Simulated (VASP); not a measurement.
SrGaSnH: equation of state with PBE

SrGaSnH:

```
Sn Sr Ga H
1.0
     4.48290    0.00000    0.00000
    -2.24145    3.88231    0.00000
     0.00000    0.00000    5.19120
Sn Sr Ga H
1 1 1 1
Direct
  0.33333 0.66667 0.45210
  0.00000 0.00000 0.00000
  0.66667 0.33333 0.60060
  0.66667 0.33333 0.93660
```

* Program: VASP 6.6.1
* Task: equation of state
* Functional: PBE
* Potentials or basis: VASP PAW PBE potentials, release 64 (Sn_d, Sr_sv, Ga_d, H)
* Cutoff: 520 eV
* k mesh: 7 × 7 × 5
* Occupations: fermi-dirac, width 0.05 eV
* Spin: no spin polarisation

| Property | Result |
| --- | --- |
| Equilibrium volume | 22.63 Å³/atom |
| Bulk modulus at fixed shape and positions | 44 GPa |
| Pressure derivative of the bulk modulus | 4.6 |

Energy against volume, from the lowest point:
| volume (Å³/atom) | energy (meV/atom) |
| --- | --- |
| 21.232 | 13.23 |
| 21.683 | 5.82 |
| 22.135 | 1.52 |
| 22.587 | 0.00 |
| 23.039 | 0.96 |
| 23.490 | 4.15 |
| 23.942 | 9.33 |

All runs of the series together: 8.2 min on 1 thread of Intel(R) Xeon(R) Platinum 8488C (Sapphire Rapids) (shared host).

Caveat: the cell was scaled at fixed shape and fractional positions, which overstates the stiffness of a crystal with free parameters, most of all of layers and chains.
